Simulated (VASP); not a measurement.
# A VASP study of FeSb (PBEsol + U): structure first, properties next

Aim: relax FeSb, then compute properties on the relaxed cell. The steps: full relaxation (PBEsol + U), second relaxation, density, ELF and potential (PBEsol + U), band structure (PBEsol + U), total and projected DOS (PBEsol + U), zone-centre phonons (PBEsol + U) and field gradients at the nuclei (PBEsol + U). The start is a cell from a database of measured crystal structures.

Main program and level: VASP 6.6.1; PBEsol, DFT+U (Fe d 5 eV), spin-polarised from a ferromagnetic start; plane waves and PAW (Fe, Sb).

The database entry behind the starting cell differs from later determinations by our own check (0.1 to 0.3 % short, probably kX units), so it need not match the best structure at ambient conditions.

### 1. The starting structure

Before any relaxation, the start is as follows. The structure is hexagonal, space group P6_3/mmc (No. 194). Conventional cell: a = 4.060 Å, b = 4.060 Å, c = 5.130 Å, α = 90.00°, β = 90.00°, γ = 120.00°. Nearest to Fe lie 2 Fe at 2.56 Å and 6 Sb at 2.67 Å. Sb has 6 Fe at 2.67 Å nearest. Farther neighbours are not listed.

Structure file:

```cif
data_structure
_symmetry_space_group_name_H-M 'P6_3/mmc'
_symmetry_Int_Tables_number 194
_cell_length_a 4.0600
_cell_length_b 4.0600
_cell_length_c 5.1300
_cell_angle_alpha 90.000
_cell_angle_beta 90.000
_cell_angle_gamma 120.000
_cell_volume 73.23
loop_
_atom_site_label
_atom_site_type_symbol
_atom_site_symmetry_multiplicity
_atom_site_Wyckoff_symbol
_atom_site_fract_x
_atom_site_fract_y
_atom_site_fract_z
_atom_site_occupancy
Fe1 Fe 2 a 0.00000 0.00000 0.00000 1
Sb1 Sb 2 c 0.33333 0.66667 0.25000 1
```

### 2. Full relaxation (PBEsol + U)

The start need not lie at this functional's minimum. ISIF = 3 frees volume, shape and positions, and EDIFFG sets the threshold on forces and stress at which the search stops. PBEsol restores the gradient expansion of exchange and is tuned for the cells of solids. A Hubbard U penalises fractional filling of the localised shell, which semilocal functionals favour.

The input, INCAR:

```
SYSTEM = FeSb
PREC = Accurate
ENCUT = 400
EDIFF = 1E-06
NELM = 100
ISMEAR = 0
SIGMA = 0.05
LREAL = .FALSE.
ALGO = Normal
GGA = PS
NBANDS = 21
ISPIN = 2
MAGMOM = 3 3 0 0
LDAU = .TRUE.
LDAUTYPE = 2
LDAUL = 2 -1
LDAUU = 5 0
LDAUJ = 0 0
LDAUPRINT = 1
LASPH = .TRUE.
LMAXMIX = 4
LORBIT = 11
LWAVE = .FALSE.
LCHARG = .FALSE.
KPAR = 4
IBRION = 2
NSW = 60
ISIF = 3
EDIFFG = -0.01
```

The input, POSCAR:

```
FeSb
1.0
    4.0600000000      0.0000000000      0.0000000000
   -2.0300000000      3.5160631394      0.0000000000
    0.0000000000      0.0000000000      5.1300000000
Fe Sb
2 2
Direct
    0.0000000000      0.0000000000      0.0000000000
    0.0000000000      0.0000000000      0.5000000000
    0.3333333333      0.6666666667      0.2500000000
    0.6666666667      0.3333333333      0.7500000000
```

The input, KPOINTS:

```
Automatic mesh
0
Gamma
8 8 5
0 0 0
```

Potentials, in the order of the species: Fe and Sb (PBE family, release 64).

The run is started by

```
> mpirun -np 4 vasp_std
```

Log:

```text
[banner, memory and clock lines left out]
running    4 mpi-ranks, on    1 nodes
 distrk:  each k-point on    1 cores,    4 groups
 distr:  one band on    1 cores,    1 groups

 POSCAR found type information on POSCAR FeSb
 POSCAR found :  2 types and       4 ions
|                                                                             |
|               ----> ADVICE to this user running VASP <----                  |
|                                                                             |
|     You enforced a specific xc type in the INCAR file but a different       |
|     [... a line on the potential file left out ...]
|     I HOPE YOU KNOW WHAT YOU ARE DOING!                                     |
|                                                                             |

 LDA part: xc-table for (Slater+PW92), standard interpolation
 POSCAR, INCAR and KPOINTS ok, starting setup
 FFT: planning ... GRIDC
 FFT: planning ... GRID_SOFT
 FFT: planning ... GRID
 WAVECAR not read
 entering main loop
       N       E                     dE             d eps       ncg     rms          rms(c)
DAV:   1     0.145128624576E+03    0.14513E+03   -0.89240E+03  2520   0.982E+02
DAV:   2    -0.120840101158E+02   -0.15721E+03   -0.15015E+03  2545   0.245E+02
DAV:   3    -0.202017202955E+02   -0.81177E+01   -0.77697E+01  3055   0.696E+01
DAV:   4    -0.203977683805E+02   -0.19605E+00   -0.19551E+00  2985   0.106E+01
DAV:   5    -0.204033420067E+02   -0.55736E-02   -0.55730E-02  3186   0.186E+00    0.186E+01
DAV:   6    -0.207566617939E+02   -0.35332E+00   -0.29662E+01  2973   0.100E+02    0.195E+01
DAV:   7    -0.190152238267E+02    0.17414E+01   -0.91479E+00  2890   0.573E+01    0.715E+00
DAV:   8    -0.192783269682E+02   -0.26310E+00   -0.85014E-01  3425   0.615E+00    0.433E+00
DAV:   9    -0.194198896909E+02   -0.14156E+00   -0.68827E-01  3547   0.847E+00    0.175E+00
DAV:  10    -0.194849347105E+02   -0.65045E-01   -0.94264E-02  3230   0.236E+00    0.103E+00
DAV:  11    -0.195511650206E+02   -0.66230E-01   -0.13980E-01  3270   0.294E+00    0.825E-01
DAV:  12    -0.195625759571E+02   -0.11411E-01   -0.21990E-02  3451   0.155E+00    0.511E-01
DAV:  13    -0.195712760280E+02   -0.87001E-02   -0.23132E-02  3346   0.162E+00    0.225E-01
DAV:  14    -0.195725613290E+02   -0.12853E-02   -0.36846E-03  3258   0.557E-01    0.107E-01
DAV:  15    -0.195727387343E+02   -0.17741E-03   -0.32461E-04  3303   0.207E-01    0.543E-02
DAV:  16    -0.195728107800E+02   -0.72046E-04   -0.12699E-04  3464   0.110E-01    0.288E-02
DAV:  17    -0.195728262707E+02   -0.15491E-04   -0.29341E-05  3598   0.539E-02    0.119E-02
DAV:  18    -0.195728294289E+02   -0.31582E-05   -0.79730E-06  3262   0.349E-02    0.463E-03
DAV:  19    -0.195728301068E+02   -0.67786E-06   -0.12414E-06  1521   0.142E-02
   1 F= -.19572830E+02 E0= -.19572090E+02  d E =-.195728E+02  mag=     6.1432
 curvature:   0.00 expect dE= 0.000E+00 dE for cont linesearch  0.000E+00
 trial: gam= 0.00000 g(F)=  0.337E-47 g(S)=  0.126E+01 ort = 0.000E+00 (trialstep = 0.100E+01)
 search vector abs. value=  0.126E+01
 bond charge predicted
       N       E                     dE             d eps       ncg     rms          rms(c)
DAV:   1    -0.293746896146E+02   -0.98019E+01   -0.15135E+02  2705   0.186E+02    0.347E+01
DAV:   2    -0.336135608425E+02   -0.42389E+01   -0.22788E+02  3189   0.207E+02    0.349E+01
DAV:   3    -0.181580270650E+02    0.15456E+02   -0.65780E+01  3413   0.957E+01    0.146E+01
DAV:   4    -0.182927316174E+02   -0.13470E+00   -0.27334E+00  3053   0.184E+01    0.116E+01
DAV:   5    -0.189081691659E+02   -0.61544E+00   -0.14215E+00  3841   0.122E+01    0.768E+00
DAV:   6    -0.195372304166E+02   -0.62906E+00   -0.14618E+00  3835   0.117E+01    0.498E+00
DAV:   7    -0.195442312207E+02   -0.70008E-02   -0.86921E-02  2669   0.239E+00    0.500E+00
DAV:   8    -0.195350855028E+02    0.91457E-02   -0.11867E-03  3754   0.351E-01    0.507E+00
DAV:   9    -0.195518417044E+02   -0.16756E-01   -0.86872E-02  3270   0.343E+00    0.620E+00
DAV:  10    -0.193770487757E+02    0.17479E+00   -0.10656E-01  3506   0.286E+00    0.965E+00
DAV:  11    -0.193854644695E+02   -0.84157E-02   -0.42907E-01  3522   0.763E+00    0.146E+01
DAV:  12    -0.195402603215E+02   -0.15480E+00   -0.12059E-01  3422   0.367E+00    0.136E+01
DAV:  13    -0.196412189921E+02   -0.10096E+00   -0.49144E-02  3862   0.260E+00    0.128E+01
DAV:  14    -0.198081714828E+02   -0.16695E+00   -0.24021E-01  3804   0.688E+00    0.940E+00
DAV:  15    -0.198064638314E+02    0.17077E-02   -0.49094E-02  3297   0.294E+00    0.775E+00
DAV:  16    -0.198056212859E+02    0.84255E-03   -0.35623E-03  3264   0.816E-01    0.861E+00
DAV:  17    -0.198293963963E+02   -0.23775E-01   -0.44840E-02  3471   0.232E+00    0.509E+00
DAV:  18    -0.198463889817E+02   -0.16993E-01   -0.53391E-02  3520   0.243E+00    0.164E+00
DAV:  19    -0.198451359708E+02    0.12530E-02   -0.53026E-03  3278   0.938E-01    0.223E+00
DAV:  20    -0.198452524133E+02   -0.11644E-03   -0.47937E-04  3719   0.219E-01    0.218E+00
DAV:  21    -0.198507634082E+02   -0.55110E-02   -0.38378E-03  3539   0.932E-01    0.114E+00
DAV:  22    -0.198521489026E+02   -0.13855E-02   -0.20378E-03  3599   0.408E-01    0.476E-01
DAV:  23    -0.198525298351E+02   -0.38093E-03   -0.46559E-04  3456   0.194E-01    0.113E-01
DAV:  24    -0.198526286886E+02   -0.98853E-04   -0.18068E-04  3648   0.169E-01    0.108E-01
DAV:  25    -0.198526361153E+02   -0.74267E-05   -0.60642E-05  3252   0.944E-02    0.576E-02
DAV:  26    -0.198526377773E+02   -0.16620E-05   -0.46165E-06  2515   0.204E-02    0.249E-02
DAV:  27    -0.198526378644E+02   -0.87124E-07   -0.67494E-07  1466   0.679E-03
   2 F= -.19852638E+02 E0= -.19850663E+02  d E =-.279808E+00  mag=     6.3894
[... from here on, the cycles between the ionic steps are left out ...]
   3 F= -.19944698E+02 E0= -.19943968E+02  d E =-.371868E+00  mag=     6.2995
   4 F= -.19944636E+02 E0= -.19943897E+02  d E =-.371806E+00  mag=     6.3013
   5 F= -.19945387E+02 E0= -.19944626E+02  d E =-.751262E-03  mag=     6.3023
   6 F= -.19945737E+02 E0= -.19944914E+02  d E =-.110155E-02  mag=     6.3031
   7 F= -.19945532E+02 E0= -.19944523E+02  d E =-.896045E-03  mag=     6.3041
   8 F= -.19945798E+02 E0= -.19944921E+02  d E =-.116177E-02  mag=     6.3035
   9 F= -.19945798E+02 E0= -.19944915E+02  d E =-.116181E-02  mag=     6.3035
  10 F= -.19945818E+02 E0= -.19944948E+02  d E =-.206950E-04  mag=     6.3020
 trial-energy change:   -0.000021  1 .order   -0.000025   -0.000198    0.000147
 step:   0.6804(harm=  0.7058)  dis= 0.00000  next Energy=   -19.945852 (dE=-0.539E-04)
 bond charge predicted
       N       E                     dE             d eps       ncg     rms          rms(c)
DAV:   1    -0.199461487131E+02   -0.32982E-03   -0.57812E-03  2787   0.112E+00    0.154E-01
DAV:   2    -0.199459225816E+02    0.22613E-03   -0.20655E-03  2999   0.878E-01    0.165E-01
DAV:   3    -0.199458684018E+02    0.54180E-04   -0.20142E-04  3033   0.313E-01    0.344E-02
DAV:   4    -0.199458558057E+02    0.12596E-04   -0.55695E-05  3532   0.992E-02    0.174E-02
DAV:   5    -0.199458503125E+02    0.54932E-05   -0.14300E-05  2820   0.284E-02    0.673E-03
DAV:   6    -0.199458499749E+02    0.33761E-06   -0.68501E-07  1343   0.127E-02
  11 F= -.19945850E+02 E0= -.19944975E+02  d E =-.523257E-04  mag=     6.3027
 curvature:  -0.35 expect dE=-0.427E-06 dE for cont linesearch -0.140E-07
 trial: gam= 0.02659 g(F)=  0.164E-47 g(S)=  0.121E-05 ort =-0.253E-05 (trialstep = 0.112E+01)
 search vector abs. value=  0.119E-05
 reached required accuracy - stopping structural energy minimisation
```

Wall time 9.1 min (4 MPI ranks of AMD EPYC 7R43, shared host); peak memory 0.73 GiB; 36 min of CPU time.

Lines that name or quote the potential files are left out of all logs, and their timing lines are given in words.

(Continued in part 2 of 8.)

[Lines on the potential files, build, host, timing and source positions are cut from VASP's logs without a mark.]

[Logs are printed without paths, hosts, clocks, repeated set-up lines and the standing remarks that a program may print on its own settings, such as how far it seeks lower states.]

[Hosts, paths, dates, database ids (printed as entryN), source tags and the programs' standing remarks are cut or masked in the printed files.]

[A measured line is paired with the nearest computed mode of its activity, which favours agreement.]

[In band tables of VASP the shares of atoms and orbitals are scaled to a sum of 1 inside the atoms' spheres.]
